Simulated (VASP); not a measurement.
# ZrPbO3 (Cmmm) in VASP: further runs, part 2 of 2

VASP 6.6.1. The steps go on from the part before.

## Step 3: Single point, r2SCAN (strain +0.0050 x Voigt [0, 0, 0, 1, 0, 0])

File POSCAR:

```
ZrPbO3
1.0
    4.1595504344      0.0000000000      0.0000000000
    0.0000000000      4.1595504344      0.0103988761
    0.0000000000      0.0103988761      4.1595504344
Zr Pb O
1 1 3
Direct
    0.0000000000      0.0000000000      0.0000000000
    0.5000000000      0.5000000000      0.5000000000
    0.5000000000      0.0000000000      0.0000000000
    0.0000000000      0.0000000000      0.5000000000
    0.0000000000      0.5000000000      0.0000000000
```

File INCAR.step1:

```
PREC = Accurate ; ENCUT = 520
ISMEAR = 0 ; SIGMA = 0.05
LREAL = False ; LASPH = True
NELM = 100 ; NBANDS = 30
GGA = PE ; ALGO = Normal
EDIFF = 1E-4 ; LWAVE = True
LCHARG = False
```

File INCAR.step2:

```
PREC = Accurate ; ENCUT = 520
EDIFF = 1E-6 ; ISMEAR = 0
SIGMA = 0.05 ; LREAL = False
LASPH = True ; NELM = 100
ALGO = Normal ; ISIF = 2
LWAVE = False ; LCHARG = False
METAGGA = R2SCAN ; LMIXTAU = True
NBANDS = 30 ; ISTART = 1
```

File KPOINTS:

```
regular mesh
0
Gamma
  6 6 6
```

Potentials or basis: VASP PAW PBE potentials, release 64 (Zr_sv, Pb_d, O).

Run with:

```sh
$ cat potpaw_PBE.64/Zr_sv/POTCAR potpaw_PBE.64/Pb_d/POTCAR potpaw_PBE.64/O/POTCAR > POTCAR
$ cp INCAR.step1 INCAR
$ mpirun -np 1 vasp_std > vasp.out
$ cp INCAR.step2 INCAR
$ mpirun -np 1 vasp_std > vasp.out
```

OUTCAR:

```text
PREC = Accurate
   ENCUT = 520
   EDIFF = 1E-6
   ISMEAR = 0
   LREAL = False
   LASPH = True
   NELM = 100
   ISIF = 2
   METAGGA = R2SCAN
   ISTART = 1

 ion  position               nearest neighbor table
   1  0.000  0.000  0.000-   3 2.08   3 2.08   5 2.08   4 2.08   5 2.08   4 2.08   2 3.60   2 3.60
                             2 3.60   2 3.60   2 3.61   2 3.61   2 3.61   2 3.61
   2  0.500  0.500  0.500-   3 2.93   3 2.93   4 2.94   5 2.94   5 2.94   4 2.94   4 2.94   5 2.94
                             5 2.94   4 2.94   3 2.95   3 2.95   1 3.60   1 3.60   1 3.60   1 3.60
   3  0.500  0.000  0.000-   1 2.08   1 2.08   2 2.93   2 2.93   2 2.95   2 2.95
   4  0.000  0.000  0.500-   1 2.08   1 2.08   2 2.94   2 2.94   2 2.94   2 2.94
   5  0.000  0.500  0.000-   1 2.08   1 2.08   2 2.94   2 2.94   2 2.94   2 2.94

  LATTYP: Found a base centered orthorhombic cell.
 ALAT       =     5.8677864061
 B/A-ratio  =     1.0050125313
 C/A-ratio  =     0.7088789786

  Lattice vectors:

 A1 = (   0.0000000000,  -0.0103988761,  -4.1595504344)
 A2 = (   0.0000000000,   4.1595504344,   0.0103988761)
 A3 = (   4.1595504344,   0.0000000000,   0.0000000000)

Analysis of symmetry for initial positions (statically):
=====================================================================
[... 176 lines left out ...]

  energy without entropy =     -110.36084810  energy(sigma->0) =     -110.36084810

 E-fermi :   5.4485     XC(G=0): -11.5806

 val. band max:        5.1329011302   @ k =   0.0000   0.5000   0.5000
 cond. band min:       7.9734886342   @ k =   0.5000   0.0000   0.0000
 fundamental gap:      2.8405875040
 Fermi energy:         5.4484527587

 k-point     1 :       0.0000    0.0000    0.0000
  band No.  band energies     occupation
      1     -43.3113      2.00000
      2     -20.7712      2.00000
      3     -20.7687      2.00000
      4     -20.7661      2.00000
      5     -12.6029      2.00000
      6     -12.1852      2.00000
[... 781 lines left out ...]
     29      15.2162      0.00000
     30      17.5474      0.00000

 [... further k-points ...]
[... 5 lines left out ...]
  --------------------------------------------------------------------------------------
  -------------------------------------------------------------------------------------
  Total        0.1161199      0.1160372      0.1160372      0.0000000     -0.1562423      0.0000000
  in kB        2.5851210      2.5832787      2.5832787      0.0000000     -3.4783467      0.0000000
  external PRESSURE =       2.5838928 kB  Pullay stress =       0.0000000 kB

 VOLUME and BASIS-vectors are now :
 -----------------------------------------------------------------------------
  energy-cutoff  :      520.00
  volume of cell :       71.97
      direct lattice vectors                 reciprocal lattice vectors
     4.159550434  0.000000000  0.000000000     0.240410596  0.000000000  0.000000000
     0.000000000  4.159550434  0.010398876     0.000000000  0.240412099 -0.000601030
     0.000000000  0.010398876  4.159550434     0.000000000 -0.000601030  0.240412099

 POSITION                                       TOTAL-FORCE (eV/Angst)
 -----------------------------------------------------------------------------------
      0.00000      0.00000      0.00000         0.000000      0.000000      0.000000
      2.07978      2.08497      2.08497         0.000000     -0.000000      0.000000
      2.07978      0.00000      0.00000         0.000000      0.000000      0.000000
      0.00000      0.00520      2.07978         0.000000      0.000000      0.000000
      0.00000      2.07978      0.00520         0.000000      0.000000      0.000000
 -----------------------------------------------------------------------------------
    total drift:                                0.000000      0.000000     -0.000000

  FREE ENERGIE OF THE ION-ELECTRON SYSTEM (eV)
  ---------------------------------------------------
  free  energy   TOTEN  =      -110.3608480951 eV

  energy  without entropy=     -110.3608480951  energy(sigma->0) =     -110.36084810
```

OSZICAR.step1:

```text
N       E                     dE             d eps       ncg     rms          rms(c)
DAV:   1     0.528779525102E+03    0.52878E+03   -0.23061E+04  3136   0.169E+03
DAV:   2     0.155555129418E+02   -0.51322E+03   -0.47992E+03  3420   0.477E+02
DAV:   3    -0.444138368735E+02   -0.59969E+02   -0.58164E+02  3890   0.166E+02
DAV:   4    -0.476418535535E+02   -0.32280E+01   -0.32216E+01  5114   0.351E+01
DAV:   5    -0.477360737709E+02   -0.94220E-01   -0.94180E-01  4298   0.483E+00    0.297E+01
DAV:   6    -0.394283257721E+02    0.83077E+01   -0.39768E+01  4142   0.409E+01    0.110E+01
DAV:   7    -0.392454425044E+02    0.18288E+00   -0.29850E+00  3986   0.105E+01    0.931E+00
DAV:   8    -0.392131855356E+02    0.32257E-01   -0.69242E-01  4146   0.811E+00    0.495E+00
DAV:   9    -0.391786042330E+02    0.34581E-01   -0.13817E-01  4376   0.278E+00    0.414E-01
DAV:  10    -0.391806551460E+02   -0.20509E-02   -0.13920E-02  4066   0.135E+00    0.831E-01
DAV:  11    -0.391796915825E+02    0.96356E-03   -0.31734E-03  3974   0.744E-01    0.448E-02
DAV:  12    -0.391797143692E+02   -0.22787E-04   -0.23247E-04  3356   0.969E-02
   1 F= -.39179714E+02 E0= -.39179714E+02  d E =-.421650E-23
```

Wall time 6.3 min (1 thread of Intel Xeon 8259CL, shared host); peak memory 0.27 GiB.

Results:

```
Free energy            : -110.3608 eV
Pressure               : 0.3 GPa
Band gap on the k mesh : 2.84 eV (least direct gap 2.88 eV)
```

Caveat: the cell differs from its parent crystal (strain +0.0050 x Voigt [0, 0, 0, 1, 0, 0]); the PAW data sets were made with another functional, which shifts forces and pressure a little; spin-orbit coupling is left out, which moves the levels of the heavy elements. A k mesh can miss the band edges.
